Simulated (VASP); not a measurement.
# YSb (Fm-3m) in VASP: a series of runs

The runs below take YSb through single point, relaxation of cell and atoms, with PBEsol.

All numbers are computed with VASP 6.6.1; they aren't measurements. Logs are shortened: lines on timing, memory, paths and dates and some standing lists are left out, and cuts for length are marked.

## (1) The cell of the first run

The structure is cubic, space group Fm-3m (No. 225). Conventional cell: a = 6.117 Å, b = 6.117 Å, c = 6.117 Å, α = 90.00°, β = 90.00°, γ = 90.00°. Within 4.0 Å of Y (site symmetry m-3m) lie 6 Sb at 3.06 Å. Within 4.0 Å of Sb (site symmetry m-3m) lie 6 Y at 3.06 Å.

## (2) Single point, PBEsol

The input, INCAR:

```
  PREC = Accurate
  ENCUT = 520
  EDIFF = 1E-6
  ISMEAR = 0
  SIGMA = 0.1
  LREAL = F
  LASPH = T
  NELM = 60
  ALGO = Normal
  ISIF = 2
  LWAVE = F
  LCHARG = T
  GGA = PS
  LELF = T
  LVHAR = T
  NBANDS = 15
```

The input, KPOINTS:

```
regular mesh
0
Gamma
  12 12 12
```

The input, POSCAR:

```
YSb
1.0
    0.0000000000      3.0585484531      3.0585484531
    3.0585484531      0.0000000000      3.0585484531
    3.0585484531      3.0585484531      0.0000000000
Y Sb
1 1
Direct
    0.5000000000      0.5000000000      0.5000000000
    0.0000000000      0.0000000000      0.0000000000
```

Potentials or basis: VASP PAW PBE potentials, release 64 (Y_sv, Sb).

Command:

```bash
$ cat potpaw_PBE.64/Y_sv/POTCAR potpaw_PBE.64/Sb/POTCAR > POTCAR
$ mpirun -np 1 vasp_std > vasp.out
```

OUTCAR:

```text
PREC = Accurate
   ENCUT = 520
   EDIFF = 1E-6
   ISMEAR = 0
   LREAL = F
   LASPH = T
   NELM = 60
   ISIF = 2
   GGA = PS

 ion  position               nearest neighbor table
   1  0.500  0.500  0.500-   2 3.06   2 3.06   2 3.06   2 3.06   2 3.06   2 3.06
   2  0.000  0.000  0.000-   1 3.06   1 3.06   1 3.06   1 3.06   1 3.06   1 3.06

  LATTYP: Found a face centered cubic cell.
 ALAT       =     6.1170969062

  Lattice vectors:

 A1 = (   0.0000000000,   3.0585484531,   3.0585484531)
 A2 = (   3.0585484531,   0.0000000000,   3.0585484531)
 A3 = (   3.0585484531,   3.0585484531,   0.0000000000)

Analysis of symmetry for initial positions (statically):
=====================================================================
 Subroutine PRICEL returns:
 Original cell was already a primitive cell.

 Routine SETGRP: Setting up the symmetry group for a
 face centered cubic supercell.

 Subroutine GETGRP returns: Found 48 space group operations
 (whereof 48 operations were pure point group operations)
 out of a pool of 48 trial point group operations.

The static configuration has the point symmetry O_h .

Analysis of symmetry for dynamics (positions and initial velocities):
=====================================================================
 Subroutine PRICEL returns:
 Original cell was already a primitive cell.

 Routine SETGRP: Setting up the symmetry group for a
 face centered cubic supercell.

 Subroutine GETGRP returns: Found 48 space group operations
 (whereof 48 operations were pure point group operations)
 out of a pool of 48 trial point group operations.

The dynamic configuration has the point symmetry O_h .

 Subroutine INISYM returns: Found 48 space group operations
 (whereof 48 operations are pure point group operations),
 and found     1 'primitive' translations

----------------------------------------------------------------------------------------

                                     Primitive cell

  volume of cell :      57.2237

  direct lattice vectors                    reciprocal lattice vectors
     0.000000000  3.058548453  3.058548453    -0.163476240  0.163476240  0.163476240
     3.058548453  0.000000000  3.058548453     0.163476240 -0.163476240  0.163476240
     3.058548453  3.058548453  0.000000000     0.163476240  0.163476240 -0.163476240

  length of vectors
     4.325440704  4.325440704  4.325440704     0.283149153  0.283149153  0.283149153

  position of ions in fractional coordinates (direct lattice)
     0.500000000  0.500000000  0.500000000
     0.000000000  0.000000000  0.000000000

  ion indices of the primitive-cell ions
   primitive index   ion index
                 1           1
                 2           2

----------------------------------------------------------------------------------------

 KPOINTS: regular mesh

Automatic generation of k-mesh.
 Grid dimensions read from file:
 generate k-points for:   12   12   12

 Generating k-lattice:

  Cartesian coordinates                     Fractional coordinates (reciprocal lattice)
    -0.013623020  0.013623020  0.013623020     0.083333333  0.000000000  0.000000000
     0.013623020 -0.013623020  0.013623020     0.000000000  0.083333333  0.000000000
     0.013623020  0.013623020 -0.013623020     0.000000000  0.000000000  0.083333333

  Length of vectors
     0.023595763  0.023595763  0.023595763

  Shift w.r.t. Gamma in fractional coordinates (k-lattice)
     0.000000000  0.000000000  0.000000000

 Subroutine IBZKPT returns following result:
 ===========================================

 Found     72 irreducible k-points:

 Following reciprocal coordinates:
            Coordinates               Weight
  0.000000  0.000000  0.000000      1.000000
  0.083333  0.000000  0.000000      8.000000
  0.166667  0.000000  0.000000      8.000000
  0.250000  0.000000  0.000000      8.000000
  0.333333  0.000000  0.000000      8.000000
  0.416667  0.000000  0.000000      8.000000
[... 16 lines left out ...]
  0.500000  0.166667  0.000000     24.000000
 -0.416667  0.166667  0.000000     24.000000
 [... further k-points ...]
   k-points           NKPTS =     72   k-points in BZ     NKDIM =     72   number of bands    NBANDS=     15
   number of dos      NEDOS =    301   number of ions     NIONS =      2
   total plane-waves  NPLWV =  32768
   dimension x,y,z NGX =    32 NGY =   32 NGZ =   32
   dimension x,y,z NGXF=    64 NGYF=   64 NGZF=   64
   ions per type =               1   1
   NGX,Y,Z   is equivalent  to a cutoff of  12.30, 12.30, 12.30 a.u.
   NGXF,Y,Z  is equivalent  to a cutoff of  24.60, 24.60, 24.60 a.u.
 SYSTEM =  unknown system
   PREC   = accura    normal or accurate (medium, high low for compatibility)
   ISTART =      0    job   : 0-new  1-cont  2-samecut
   ICHARG =      2    charge: 1-file 2-atom 10-const
   ISPIN  =      1    spin polarized calculation?
   LNONCOLLINEAR =      F non collinear calculations
   LSORBIT =      F    spin-orbit coupling
   LASPH  =      T    aspherical Exc in radial PAW
   ENCUT  =  520.0 eV  38.22 Ry    6.18 a.u.   8.04  8.04  8.04*2*pi/ulx,y,z
   NELM   =     60;   NELMIN=  2; NELMDL= -5     # of ELM steps
   EDIFF  = 0.1E-05   stopping-criterion for ELM
   LREAL  =      F    real-space projection
   EDIFFG = 0.1E-04   stopping-criterion for IOM
   NSW    =      0    number of steps for IOM
   IBRION =     -1    ionic relax: 0-MD 1-quasi-New 2-CG
   NFREE  =      0    steps in history (QN), initial steepest desc. (CG)
   ISIF   =      2    stress and relaxation
   ISYM   =      2    0-nonsym 1-usesym 2-fastsym
   POTIM  = 0.5000    time-step for ionic-motion
   TEBEG  =    0.0;   TEEND  =   0.0 temperature during run
   PSTRESS=    0.0 pullay stress
   NELECT =      16.0000    total number of electrons
   NUPDOWN=      -1.0000    fix difference up-down
   EMIN   =  10.00;   EMAX   =-10.00  energy-range for DOS
   EFERMI =   0.00;   METHOD = LEGACY
   ISMEAR =     0;   SIGMA  =   0.10  broadening in eV -4-tet -1-fermi 0-gaus
   EFERMI_NEDOS =   21; number of points for ismear=-14 and -15
   IALGO  =     38    algorithm
   IMIX   =      4    mixing-type and parameters
     AMIX     =   0.40;   BMIX     =  1.00
     AMIX_MAG =   1.60;   BMIX_MAG =  1.00
  volume/ion in A,a.u.               =      28.61       193.08
  Fermi-wavevector in a.u.,A,eV,Ry     =   1.070507  2.022965 15.592072  1.145985
  Thomas-Fermi vector in A             =   2.206219
   LORBIT       =      0    0 simple, 1 ext, 2 COOP (PROOUT), +10 PAW based schemes
   GGA     = PS    functional components
   LHFCALC =     F    Hartree Fock is set to
   AEXX    =    0.0000 exact exchange contribution
   IVDW    =     0    specifies the selected vdW correction
   LEPSILON=     F    determine dielectric tensor
   LRPA    =     F    only Hartree local field effects (RPA)
 non-spin polarized calculation
 Gauss-broadening in eV      SIGMA  =   0.10
  energy-cutoff  :      520.00
  volume of cell :       57.22
 maximum number of plane-waves:      1572
   NGX = 17   NGY = 17   NGZ = 17

 number of electron      16.0000000 magnetization

 Free energy of the ion-electron system (eV)
  ---------------------------------------------------
  ext. energy  EPLUGINS =         0.00000000
  ---------------------------------------------------
  free energy    TOTEN  =       -13.77987276 eV

  energy without entropy =      -13.77848559  energy(sigma->0) =      -13.77917918

 E-fermi :   5.2628     XC(G=0):  -9.9426

 val. band max:        5.2375504727   @ k =   0.5000   0.4167   0.0000
 cond. band min:       5.3527286172   @ k =   0.4167   0.3333   0.0000
 fundamental gap:      0.1151781445
 Fermi energy:         5.2627882089

 k-point     1 :       0.0000    0.0000    0.0000
  band No.  band energies     occupation
      1     -37.3867      2.00000
      2     -17.3816      2.00000
      3     -17.3816      2.00000
      4     -17.3816      2.00000
      5      -4.7172      2.00000
      6       6.0873      0.00000
      7       6.0873      0.00000
      8       6.0873      0.00000
      9       6.3404      0.00000
     10       6.3404      0.00000
     11       6.3404      0.00000
     12       7.0123      0.00000
     13       7.0123      0.00000
     14       9.4416      0.00000
     15      11.7647      0.00000

 k-point     2 :       0.0833    0.0000    0.0000
  band No.  band energies     occupation
      1     -37.3863      2.00000
      2     -17.3899      2.00000
      3     -17.3819      2.00000
      4     -17.3819      2.00000
      5      -4.6392      2.00000
      6       5.2117      1.53027
      7       5.5027      0.00069
      8       5.5027      0.00069
      9       6.5040      0.00000
     10       6.5040      0.00000
     11       6.7525      0.00000
     12       7.6322      0.00000
     13       7.6322      0.00000
     14       9.9361      0.00000
     15      11.9989      0.00000

 k-point     3 :       0.1667    0.0000    0.0000
  band No.  band energies     occupation
      1     -37.3852      2.00000
      2     -17.4124      2.00000
      3     -17.3828      2.00000
      4     -17.3828      2.00000
      5      -4.4140      2.00000
      6       4.0415      2.00000
      7       4.7954      2.00000
      8       4.7954      2.00000
      9       6.7517      0.00000
     10       6.7517      0.00000
     11       6.9496      0.00000
     12       8.6730      0.00000
     13       8.6730      0.00000
     14      10.9445      0.00000
     15      12.5310      0.00000
[... 343 lines left out ...]
 k-point    23 :       0.5000    0.1667    0.0000
  band No.  band energies     occupation
      1     -37.3799      2.00000
      2     -17.4878      2.00000
      3     -17.4043      2.00000
      4     -17.3951      2.00000
      5      -3.2402      2.00000
      6       1.4170      2.00000
      7       3.2178      2.00000
      8       3.6546      2.00000
      9       7.1707      0.00000
     10       8.3613      0.00000
     11       8.4951      0.00000
     12       9.6732      0.00000
     13      10.2287      0.00000
     14      11.2219      0.00000
     15      12.9812      0.00000

 k-point    24 :      -0.4167    0.1667    0.0000
  band No.  band energies     occupation
      1     -37.3799      2.00000
      2     -17.4892      2.00000
      3     -17.4089      2.00000
      4     -17.3912      2.00000
      5      -3.1847      2.00000
      6       1.3244      2.00000
      7       3.2022      2.00000
      8       3.5323      2.00000
      9       7.7786      0.00000
     10       8.1045      0.00000
     11       8.1823      0.00000
     12       9.8108      0.00000
     13      10.3915      0.00000
     14      11.0036      0.00000
     15      13.2808      0.00000

 [... further k-points ...]

------------------------ aborting loop because EDIFF is reached ----------------------------------------

  FORCE on cell =-STRESS in cart. coord.  units (eV):
  Direction    XX          YY          ZZ          XY          YZ          ZX
  --------------------------------------------------------------------------------------
  -------------------------------------------------------------------------------------
  Total        0.0230941      0.0230941      0.0230941      0.0000000      0.0000000      0.0000000
  in kB        0.6465996      0.6465996      0.6465996      0.0000000      0.0000000      0.0000000
  external PRESSURE =       0.6465996 kB  Pullay stress =       0.0000000 kB

 VOLUME and BASIS-vectors are now :
 -----------------------------------------------------------------------------
  energy-cutoff  :      520.00
  volume of cell :       57.22
      direct lattice vectors                 reciprocal lattice vectors
     0.000000000  3.058548453  3.058548453    -0.163476240  0.163476240  0.163476240
     3.058548453  0.000000000  3.058548453     0.163476240 -0.163476240  0.163476240
     3.058548453  3.058548453  0.000000000     0.163476240  0.163476240 -0.163476240

 POSITION                                       TOTAL-FORCE (eV/Angst)
 -----------------------------------------------------------------------------------
      3.05855      3.05855      3.05855        -0.000000     -0.000000      0.000000
      0.00000      0.00000      0.00000         0.000000      0.000000     -0.000000
 -----------------------------------------------------------------------------------
    total drift:                               -0.000000     -0.000000      0.000000

  FREE ENERGIE OF THE ION-ELECTRON SYSTEM (eV)
  ---------------------------------------------------
  free  energy   TOTEN  =       -13.7798727632 eV

  energy  without entropy=      -13.7784855905  energy(sigma->0) =      -13.77917918
```

It took 63 s on 1 thread of AMD EPYC 7R13 (Zen 3), shared host; peak memory 0.21 GiB.

Results:

```yaml
Free_energy: -13.7799 eV
Pressure: 0.1 GPa
Band_gap_on_the_k_mesh: zero (bands 8 and 9 overlap by 1.36 eV)
```

Caveat: the PAW data sets were made with another functional, which shifts forces and pressure a little; spin-orbit coupling is left out, which moves the levels of the heavy elements.

## (3) Relaxation of cell and atoms, PBEsol

This run uses another cell than the first one, of 29.85 Å³/atom.

The input, INCAR:

```
SYSTEM = YSb
PREC     = Accurate       ! precision mode
ENCUT    = 600            ! plane-wave cutoff, eV
EDIFF    = 1E-7           ! SCF threshold, eV
ISMEAR   = 0              ! smearing method
SIGMA    = 0.1            ! smearing width, eV
LREAL    = .False.        ! projectors in reciprocal space
LASPH    = .True.         ! aspherical terms in the spheres
NELM     = 60             ! most SCF steps
ALGO     = Normal         ! electronic algorithm
ISIF     = 3              ! what is computed and relaxed
LWAVE    = .False.        ! write WAVECAR
LCHARG   = .False.        ! write CHGCAR
GGA      = PS             ! functional
IBRION   = 2              ! ionic algorithm
NSW      = 70             ! ionic steps
EDIFFG   = -0.005         ! ionic threshold
```

The input, KPOINTS:

```
Automatic mesh
0
Gamma
  12 12 12
  0 0 0
```

The input, POSCAR:

```
YSb
1.0
    0.0000000000      3.1021527057      3.1021527057
    3.1021527057      0.0000000000      3.1021527057
    3.1021527057      3.1021527057      0.0000000000
Y Sb
1 1
Direct
    0.5000000000      0.5000000000      0.5000000000
    0.0000000000      0.0000000000      0.0000000000
```

Potentials or basis: VASP PAW PBE potentials, release 64 (Y_sv, Sb).

Command:

```bash
$ cat potpaw_PBE.64/Y_sv/POTCAR potpaw_PBE.64/Sb/POTCAR > POTCAR
$ mpirun -np 1 vasp_std > vasp.out
```

OUTCAR:

```text
SYSTEM = YSb
   PREC = Accurate
   ENCUT = 600
   EDIFF = 1E-7
   ISMEAR = 0
   LREAL = .False.
   LASPH = .True.
   NELM = 60
   ISIF = 3
   GGA = PS
   IBRION = 2
   NSW = 70
   EDIFFG = -0.005

 ion  position               nearest neighbor table
   1  0.500  0.500  0.500-   2 3.10   2 3.10   2 3.10   2 3.10   2 3.10   2 3.10
   2  0.000  0.000  0.000-   1 3.10   1 3.10   1 3.10   1 3.10   1 3.10   1 3.10

  LATTYP: Found a face centered cubic cell.
 ALAT       =     6.2043054114

  Lattice vectors:

 A1 = (   0.0000000000,   3.1021527057,   3.1021527057)
 A2 = (   3.1021527057,   0.0000000000,   3.1021527057)
 A3 = (   3.1021527057,   3.1021527057,   0.0000000000)

Analysis of symmetry for initial positions (statically):
=====================================================================
 Subroutine PRICEL returns:
 Original cell was already a primitive cell.

 Routine SETGRP: Setting up the symmetry group for a
[... 223 lines left out ...]
      8       6.3420      0.00000
      9       6.5410      0.00000
     10       6.5410      0.00000
     11       6.5410      0.00000
     12       7.2510      0.00000
[... 380 lines left out ...]
--------------------------------------- Ionic step        3  -------------------------------------------

 number of electron      16.0000001 magnetization

 Free energy of the ion-electron system (eV)
  ---------------------------------------------------
  ext. energy  EPLUGINS =         0.00000000
  ---------------------------------------------------
  free energy    TOTEN  =       -13.78021808 eV

  energy without entropy =      -13.77883638  energy(sigma->0) =      -13.77952723

 E-fermi :   5.2546     XC(G=0):  -9.9379

 val. band max:        5.2295996633   @ k =   0.5000   0.4167   0.0000
 cond. band min:       5.3448123134   @ k =   0.4167   0.3333   0.0000
 fundamental gap:      0.1152126501
 Fermi energy:         5.2546238485

 k-point     1 :       0.0000    0.0000    0.0000
  band No.  band energies     occupation
      1     -37.3998      2.00000
      2     -17.3942      2.00000
      3     -17.3942      2.00000
      4     -17.3942      2.00000
      5      -4.7218      2.00000
      6       6.0765      0.00000
      7       6.0765      0.00000
      8       6.0765      0.00000
      9       6.3318      0.00000
     10       6.3318      0.00000
     11       6.3318      0.00000
     12       7.0019      0.00000
[... 374 lines left out ...]
  FREE ENERGIE OF THE ION-ELECTRON SYSTEM (eV)
  ---------------------------------------------------
  free  energy   TOTEN  =       -13.7802180846 eV

  energy  without entropy=      -13.7788363771  energy(sigma->0) =      -13.77952723

 reached required accuracy - stopping structural energy minimisation
```

It took 3.2 min on 1 thread of AMD EPYC 7R13 (Zen 3), shared host; peak memory 0.26 GiB.

Results:

```yaml
Free_energy: -13.7802 eV
Relaxed_volume: 28.64 Å³/atom
Relaxed_cell: a = 4.327 Å, b = 4.327 Å, c = 4.327 Å, α = 60.00°, β = 60.00°, γ = 60.00°
Space_group_after_relaxing_to_0.1_Å: Fm-3m (No. 225)
Energy_gained_by_relaxing: 9.7 meV/atom
Ionic_steps: 3
Pressure_after_relaxing: 0.0 GPa
Band_gap_on_the_k_mesh: zero (bands 8 and 9 overlap by 1.36 eV)
```

Step by step:
```tsv
step	energy change (eV)	largest force (eV/Å)	pressure (GPa)	volume (Å³)
1	0.0000	0.0000	-2.48	59.71
2	-0.0112	0.0000	1.81	55.79
3	-0.0195	0.0000	0.00	57.29
```

Final structure:
```cif
data_structure
_symmetry_space_group_name_H-M 'P 1'
_symmetry_Int_Tables_number 1
_cell_length_a 4.3270
_cell_length_b 4.3270
_cell_length_c 4.3270
_cell_angle_alpha 60.000
_cell_angle_beta 60.000
_cell_angle_gamma 60.000
_cell_volume 57.29
loop_
_atom_site_label
_atom_site_type_symbol
_atom_site_fract_x
_atom_site_fract_y
_atom_site_fract_z
_atom_site_occupancy
Y1 Y 0.50000 0.50000 0.50000 1
Sb1 Sb 0.00000 0.00000 0.00000 1
```

Caveat: the PAW data sets were made with another functional, which shifts forces and pressure a little; spin-orbit coupling is left out, which moves the levels of the heavy elements.
